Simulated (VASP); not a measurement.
# IrOs (P-6m2) in VASP: single point with PBEsol

Aim: the single point of IrOs with PBEsol.

Program: VASP 6.6.1. These are calculated values, not measurements. Logs are shortened: lines on timing, memory, paths and dates and some standing lists are left out, and cuts for length are marked.

## (1) The structure

The structure is hexagonal, space group P-6m2 (No. 187). Conventional cell: a = 2.744 Å, b = 2.744 Å, c = 4.361 Å, α = 90.00°, β = 90.00°, γ = 120.00°. Os (site symmetry -6m2) has 6 Ir at 2.70 Å and 6 Os at 2.74 Å as nearest neighbours. Ir (site symmetry -6m2) has 6 Os at 2.70 Å and 6 Ir at 2.74 Å as nearest neighbours.

The cell comes from a database or a generator and needn't be the stable form of this composition.

## (2) Single point, PBEsol, collinear spin, zero start

INCAR

```
SYSTEM = IrOs
ALGO = Normal
EDIFF = 1E-6
ENCUT = 520
GGA = PS
ISIF = 2
ISMEAR = -1
ISPIN = 2
LASPH = .TRUE.
LCHARG = .FALSE.
LMAXMIX = 4
LORBIT = 11
LREAL = .FALSE.
LWAVE = .FALSE.
MAGMOM = 0 0
NBANDS = 20
NELM = 150
NUPDOWN = 0.0
PREC = Accurate
SIGMA = 0.05
```

KPOINTS

```
k-points
0
G
  14 14 8
  0 0 0
```

POSCAR

```
IrOs
1.0
    2.7436214815      0.0000000000      0.0000000000
   -1.3718107407      2.3760459013      0.0000000000
    0.0000000000      0.0000000000      4.3608830100
Os Ir
1 1
Direct
    0.0000000000      0.0000000000      0.0000000000
    0.3333333333      0.6666666667      0.5000000000
```

Potentials or basis: VASP PAW PBE potentials, release 64 (Os, Ir).

The run is started by

```sh
cat potpaw_PBE.64/Os/POTCAR potpaw_PBE.64/Ir/POTCAR > POTCAR
mpirun -np 1 vasp_std > vasp.out
```

OUTCAR:

```text
SYSTEM = IrOs
   EDIFF = 1E-6
   ENCUT = 520
   GGA = PS
   ISIF = 2
   ISMEAR = -1
   ISPIN = 2
   LASPH = .TRUE.
   LORBIT = 11
   LREAL = .FALSE.
   NELM = 150
   NUPDOWN = 0.0
   PREC = Accurate

 ion  position               nearest neighbor table
   1  0.000  0.000  0.000-   2 2.70   2 2.70   2 2.70   2 2.70   2 2.70   2 2.70
   2  0.333  0.667  0.500-   1 2.70   1 2.70   1 2.70   1 2.70   1 2.70   1 2.70

  LATTYP: Found a hexagonal cell.
 ALAT       =     2.7436214815
 C/A-ratio  =     1.5894623363

  Lattice vectors:

 A1 = (   2.7436214815,   0.0000000000,   0.0000000000)
 A2 = (  -1.3718107407,   2.3760459013,   0.0000000000)
 A3 = (   0.0000000000,   0.0000000000,   4.3608830100)

Analysis of symmetry for initial positions (statically):
=====================================================================
 Subroutine PRICEL returns:
 Original cell was already a primitive cell.

 Routine SETGRP: Setting up the symmetry group for a
 hexagonal supercell.

 Subroutine GETGRP returns: Found 12 space group operations
 (whereof 12 operations were pure point group operations)
 out of a pool of 24 trial point group operations.

The static configuration has the point symmetry D_3h.

Analysis of symmetry for dynamics (positions and initial velocities):
=====================================================================
 Subroutine PRICEL returns:
 Original cell was already a primitive cell.

 Routine SETGRP: Setting up the symmetry group for a
 hexagonal supercell.

 Subroutine GETGRP returns: Found 12 space group operations
 (whereof 12 operations were pure point group operations)
 out of a pool of 24 trial point group operations.

The dynamic configuration has the point symmetry D_3h.

Analysis of structural, dynamic, and magnetic symmetry:
=====================================================================
 Subroutine PRICEL returns:
 Original cell was already a primitive cell.

 Routine SETGRP: Setting up the symmetry group for a
 hexagonal supercell.

 Subroutine GETGRP returns: Found 12 space group operations
 (whereof 12 operations were pure point group operations)
 out of a pool of 24 trial point group operations.

The overall configuration has the point symmetry D_3h.

 Subroutine INISYM returns: Found 12 space group operations
 (whereof 12 operations are pure point group operations),
 and found     1 'primitive' translations

----------------------------------------------------------------------------------------

                                     Primitive cell

  volume of cell :      28.4285

  direct lattice vectors                    reciprocal lattice vectors
     2.743621481  0.000000000  0.000000000     0.364481765  0.210433645  0.000000000
    -1.371810741  2.376045901  0.000000000     0.000000000  0.420867290  0.000000000
     0.000000000  0.000000000  4.360883010     0.000000000  0.000000000  0.229311357

  length of vectors
     2.743621481  2.743621481  4.360883010     0.420867290  0.420867290  0.229311357

  position of ions in fractional coordinates (direct lattice)
     0.000000000  0.000000000  0.000000000
     0.333333333  0.666666667  0.500000000

  ion indices of the primitive-cell ions
   primitive index   ion index
                 1           1
                 2           2

----------------------------------------------------------------------------------------

 KPOINTS: k-points

Automatic generation of k-mesh.
 Grid dimensions read from file:
 generate k-points for:   14   14    8

 Generating k-lattice:

  Cartesian coordinates                     Fractional coordinates (reciprocal lattice)
     0.026034412  0.015030975  0.000000000     0.071428571  0.000000000  0.000000000
     0.000000000  0.030061949  0.000000000     0.000000000  0.071428571  0.000000000
     0.000000000  0.000000000  0.028663920     0.000000000  0.000000000  0.125000000

  Length of vectors
     0.030061949  0.030061949  0.028663920

  Shift w.r.t. Gamma in fractional coordinates (k-lattice)
     0.000000000  0.000000000  0.000000000

 Subroutine IBZKPT returns following result:
 ===========================================

 Found    120 irreducible k-points:

 Following reciprocal coordinates:
            Coordinates               Weight
  0.000000  0.000000  0.000000      1.000000
  0.071429  0.000000  0.000000      6.000000
  0.142857 -0.000000  0.000000      6.000000
  0.214286  0.000000  0.000000      6.000000
  0.285714  0.000000  0.000000      6.000000
  0.357143  0.000000  0.000000      6.000000
[... 16 lines left out ...]
  0.285714  0.285714  0.000000      6.000000
  0.357143  0.285714  0.000000      6.000000
 [... further k-points ...]
   k-points           NKPTS =    120   k-points in BZ     NKDIM =    120   number of bands    NBANDS=     20
   number of dos      NEDOS =    301   number of ions     NIONS =      2
   total plane-waves  NPLWV =  12800
   dimension x,y,z NGX =    20 NGY =   20 NGZ =   32
   dimension x,y,z NGXF=    40 NGYF=   40 NGZF=   64
   ions per type =               1   1
   NGX,Y,Z   is equivalent  to a cutoff of  12.12, 12.12, 12.20 a.u.
   NGXF,Y,Z  is equivalent  to a cutoff of  24.24, 24.24, 24.40 a.u.
 SYSTEM =  IrOs
   PREC   = accura    normal or accurate (medium, high low for compatibility)
   ISTART =      0    job   : 0-new  1-cont  2-samecut
   ICHARG =      2    charge: 1-file 2-atom 10-const
   ISPIN  =      2    spin polarized calculation?
   LNONCOLLINEAR =      F non collinear calculations
   LSORBIT =      F    spin-orbit coupling
   LASPH  =      T    aspherical Exc in radial PAW
   ENCUT  =  520.0 eV  38.22 Ry    6.18 a.u.   5.10  5.10  8.11*2*pi/ulx,y,z
   NELM   =    150;   NELMIN=  2; NELMDL= -5     # of ELM steps
   EDIFF  = 0.1E-05   stopping-criterion for ELM
   LREAL  =      F    real-space projection
   EDIFFG = 0.1E-04   stopping-criterion for IOM
   NSW    =      0    number of steps for IOM
   IBRION =     -1    ionic relax: 0-MD 1-quasi-New 2-CG
   NFREE  =      0    steps in history (QN), initial steepest desc. (CG)
   ISIF   =      2    stress and relaxation
   ISYM   =      2    0-nonsym 1-usesym 2-fastsym
   POTIM  = 0.5000    time-step for ionic-motion
   TEBEG  =    0.0;   TEEND  =   0.0 temperature during run
   PSTRESS=    0.0 pullay stress
   NELECT =      17.0000    total number of electrons
   NUPDOWN=       0.0000    fix difference up-down
   EMIN   =  10.00;   EMAX   =-10.00  energy-range for DOS
   EFERMI =   0.00;   METHOD = LEGACY
   ISMEAR =    -1;   SIGMA  =   0.05  broadening in eV -4-tet -1-fermi 0-gaus
   EFERMI_NEDOS =   21; number of points for ismear=-14 and -15
   IALGO  =     38    algorithm
   IMIX   =      4    mixing-type and parameters
     AMIX     =   0.40;   BMIX     =  1.00
     AMIX_MAG =   1.60;   BMIX_MAG =  1.00
  volume/ion in A,a.u.               =      14.21        95.92
  Fermi-wavevector in a.u.,A,eV,Ry     =   1.379240  2.606387 25.882420  1.902304
  Thomas-Fermi vector in A             =   2.504228
   LORBIT       =     11    0 simple, 1 ext, 2 COOP (PROOUT), +10 PAW based schemes
   GGA     = PS    functional components
   LHFCALC =     F    Hartree Fock is set to
   AEXX    =    0.0000 exact exchange contribution
   IVDW    =     0    specifies the selected vdW correction
   LEPSILON=     F    determine dielectric tensor
   LRPA    =     F    only Hartree local field effects (RPA)
 spin polarized calculation
  energy-cutoff  :      520.00
  volume of cell :       28.43
 maximum number of plane-waves:       780
   NGX = 11   NGY = 11   NGZ = 17

 number of electron      17.0000000 magnetization      -0.0000000

 number of electron      17.0000000 magnetization       0.0000000

 Free energy of the ion-electron system (eV)
  ---------------------------------------------------
  ext. energy  EPLUGINS =         0.00000000
  ---------------------------------------------------
  free energy    TOTEN  =       -22.01281845 eV

  energy without entropy =      -22.00227549  energy(sigma->0) =      -22.00754697

 E-fermi :   9.8516     XC(G=0): -14.0689

 val. band max:        9.8435835145   @ k =   0.3571   0.0714   0.0000
 cond. band min:       9.8551796741   @ k =   0.1429   0.1429   0.3750
 fundamental gap:      0.0115961595
 Fermi energy:         9.8516410429

 spin component 1

 k-point     1 :       0.0000    0.0000    0.0000
  band No.  band energies     occupation
      1      -1.3884      1.00000
      2       1.7513      1.00000
      3       6.0523      1.00000
      4       6.0523      1.00000
      5       6.3721      1.00000
      6       7.2359      1.00000
[... 12 lines left out ...]
     19      32.4581      0.00000
     20      32.4581      0.00000

 k-point     2 :       0.0714    0.0000    0.0000
  band No.  band energies     occupation
      1      -1.1890      1.00000
      2       1.9265      1.00000
      3       5.7423      1.00000
      4       6.2161      1.00000
      5       6.6021      1.00000
      6       7.1578      1.00000
[... 12 lines left out ...]
     19      30.5038      0.00000
     20      32.6874      0.00000

 k-point     3 :       0.1429   -0.0000    0.0000
  band No.  band energies     occupation
      1      -0.6174      1.00000
      2       2.3901      1.00000
      3       5.2749      1.00000
      4       6.3745      1.00000
      5       6.6152      1.00000
      6       6.6945      1.00000
[... 12 lines left out ...]
     19      29.1266      0.00000
     20      33.3702      0.00000

 k-point     4 :       0.2143    0.0000    0.0000
  band No.  band energies     occupation
      1       0.2367      1.00000
      2       2.8861      1.00000
      3       4.9619      1.00000
      4       5.2754      1.00000
      5       6.3532      1.00000
      6       6.6984      1.00000
[... 429 lines left out ...]
 k-point    23 :       0.2857    0.2857    0.0000
  band No.  band energies     occupation
      1       3.0717      1.00000
      2       3.6241      1.00000
      3       4.0940      1.00000
      4       4.6525      1.00000
      5       5.4934      1.00000
      6       6.3527      1.00000
[... 12 lines left out ...]
     19      26.4327      0.00000
     20      34.9857      0.00000

 k-point    24 :       0.3571    0.2857    0.0000
  band No.  band energies     occupation
      1       3.0057      1.00000
      2       3.8172      1.00000
      3       4.0320      1.00000
      4       4.8579      1.00000
      5       5.5346      1.00000
      6       6.2004      1.00000
[... 12 lines left out ...]
     19      25.6527      0.00000
     20      35.3632      0.00000

 [... further k-points ...]

 spin component 2

 k-point     1 :       0.0000    0.0000    0.0000
  band No.  band energies     occupation
      1      -1.3884      1.00000
      2       1.7513      1.00000
      3       6.0523      1.00000
      4       6.0523      1.00000
      5       6.3721      1.00000
      6       7.2359      1.00000
[... 12 lines left out ...]
     19      32.4581      0.00000
     20      32.4581      0.00000

 k-point     2 :       0.0714    0.0000    0.0000
  band No.  band energies     occupation
      1      -1.1890      1.00000
      2       1.9265      1.00000
      3       5.7423      1.00000
      4       6.2161      1.00000
      5       6.6021      1.00000
      6       7.1578      1.00000
[... 12 lines left out ...]
     19      30.5038      0.00000
     20      32.6874      0.00000

 k-point     3 :       0.1429   -0.0000    0.0000
  band No.  band energies     occupation
      1      -0.6174      1.00000
      2       2.3901      1.00000
      3       5.2749      1.00000
      4       6.3745      1.00000
      5       6.6152      1.00000
      6       6.6945      1.00000
[... 12 lines left out ...]
     19      29.1266      0.00000
     20      33.3702      0.00000

 k-point     4 :       0.2143    0.0000    0.0000
  band No.  band energies     occupation
      1       0.2367      1.00000
      2       2.8861      1.00000
      3       4.9619      1.00000
      4       5.2754      1.00000
      5       6.3532      1.00000
      6       6.6984      1.00000
[... 429 lines left out ...]
 k-point    23 :       0.2857    0.2857    0.0000
  band No.  band energies     occupation
      1       3.0717      1.00000
      2       3.6241      1.00000
      3       4.0940      1.00000
      4       4.6525      1.00000
      5       5.4934      1.00000
      6       6.3527      1.00000
[... 12 lines left out ...]
     19      26.4327      0.00000
     20      34.9857      0.00000

 k-point    24 :       0.3571    0.2857    0.0000
  band No.  band energies     occupation
      1       3.0057      1.00000
      2       3.8172      1.00000
      3       4.0320      1.00000
      4       4.8579      1.00000
      5       5.5346      1.00000
      6       6.2004      1.00000
[... 12 lines left out ...]
     19      25.6527      0.00000
     20      35.3637      0.00000

 [... further k-points ...]
[... 5 lines left out ...]
  --------------------------------------------------------------------------------------
  -------------------------------------------------------------------------------------
  Total       -1.1301593     -1.1301593     -1.0519060     -0.0000000     -0.0000000      0.0000000
  in kB      -63.6937476    -63.6937476    -59.2835323     -0.0000000     -0.0000000      0.0000000
  external PRESSURE =     -62.2236758 kB  Pullay stress =       0.0000000 kB

 VOLUME and BASIS-vectors are now :
 -----------------------------------------------------------------------------
  energy-cutoff  :      520.00
  volume of cell :       28.43
      direct lattice vectors                 reciprocal lattice vectors
     2.743621481  0.000000000  0.000000000     0.364481765  0.210433645  0.000000000
    -1.371810741  2.376045901  0.000000000     0.000000000  0.420867290  0.000000000
     0.000000000  0.000000000  4.360883010     0.000000000  0.000000000  0.229311357

 POSITION                                       TOTAL-FORCE (eV/Angst)
 -----------------------------------------------------------------------------------
      0.00000      0.00000      0.00000        -0.000000      0.000000      0.000000
     -0.00000      1.58403      2.18044         0.000000     -0.000000      0.000000
 -----------------------------------------------------------------------------------
    total drift:                                0.000000     -0.000000     -0.000000

  FREE ENERGIE OF THE ION-ELECTRON SYSTEM (eV)
  ---------------------------------------------------
  free  energy   TOTEN  =       -22.0128184530 eV

  energy  without entropy=      -22.0022754921  energy(sigma->0) =      -22.00754697

 total charge

# of ion       s       p       d       tot
------------------------------------------
    1        0.637   0.735   5.989   7.361
    2        0.679   0.780   6.972   8.432
--------------------------------------------------
tot          1.317   1.515  12.961  15.793

 magnetization (x)

# of ion       s       p       d       tot
------------------------------------------
    1        0.000   0.000   0.000   0.000
    2       -0.000   0.000  -0.000  -0.000
--------------------------------------------------
tot         -0.000   0.000  -0.000   0.000
```

Run time: 53 s. Hardware: 1 thread of Intel Xeon 6975P-C (Granite Rapids), shared host; peak memory 0.23 GiB.

Results:

- Free energy: -22.0128 eV
- Pressure: -6.2 GPa
- Net moment: 0.00 μB per cell
- Valence electrons inside the program's atomic spheres: Os 7.36; Ir 8.43

Caveat: the PAW data sets were made with another functional, which shifts forces and pressure a little; the total moment is fixed, so each spin has its own Fermi level.
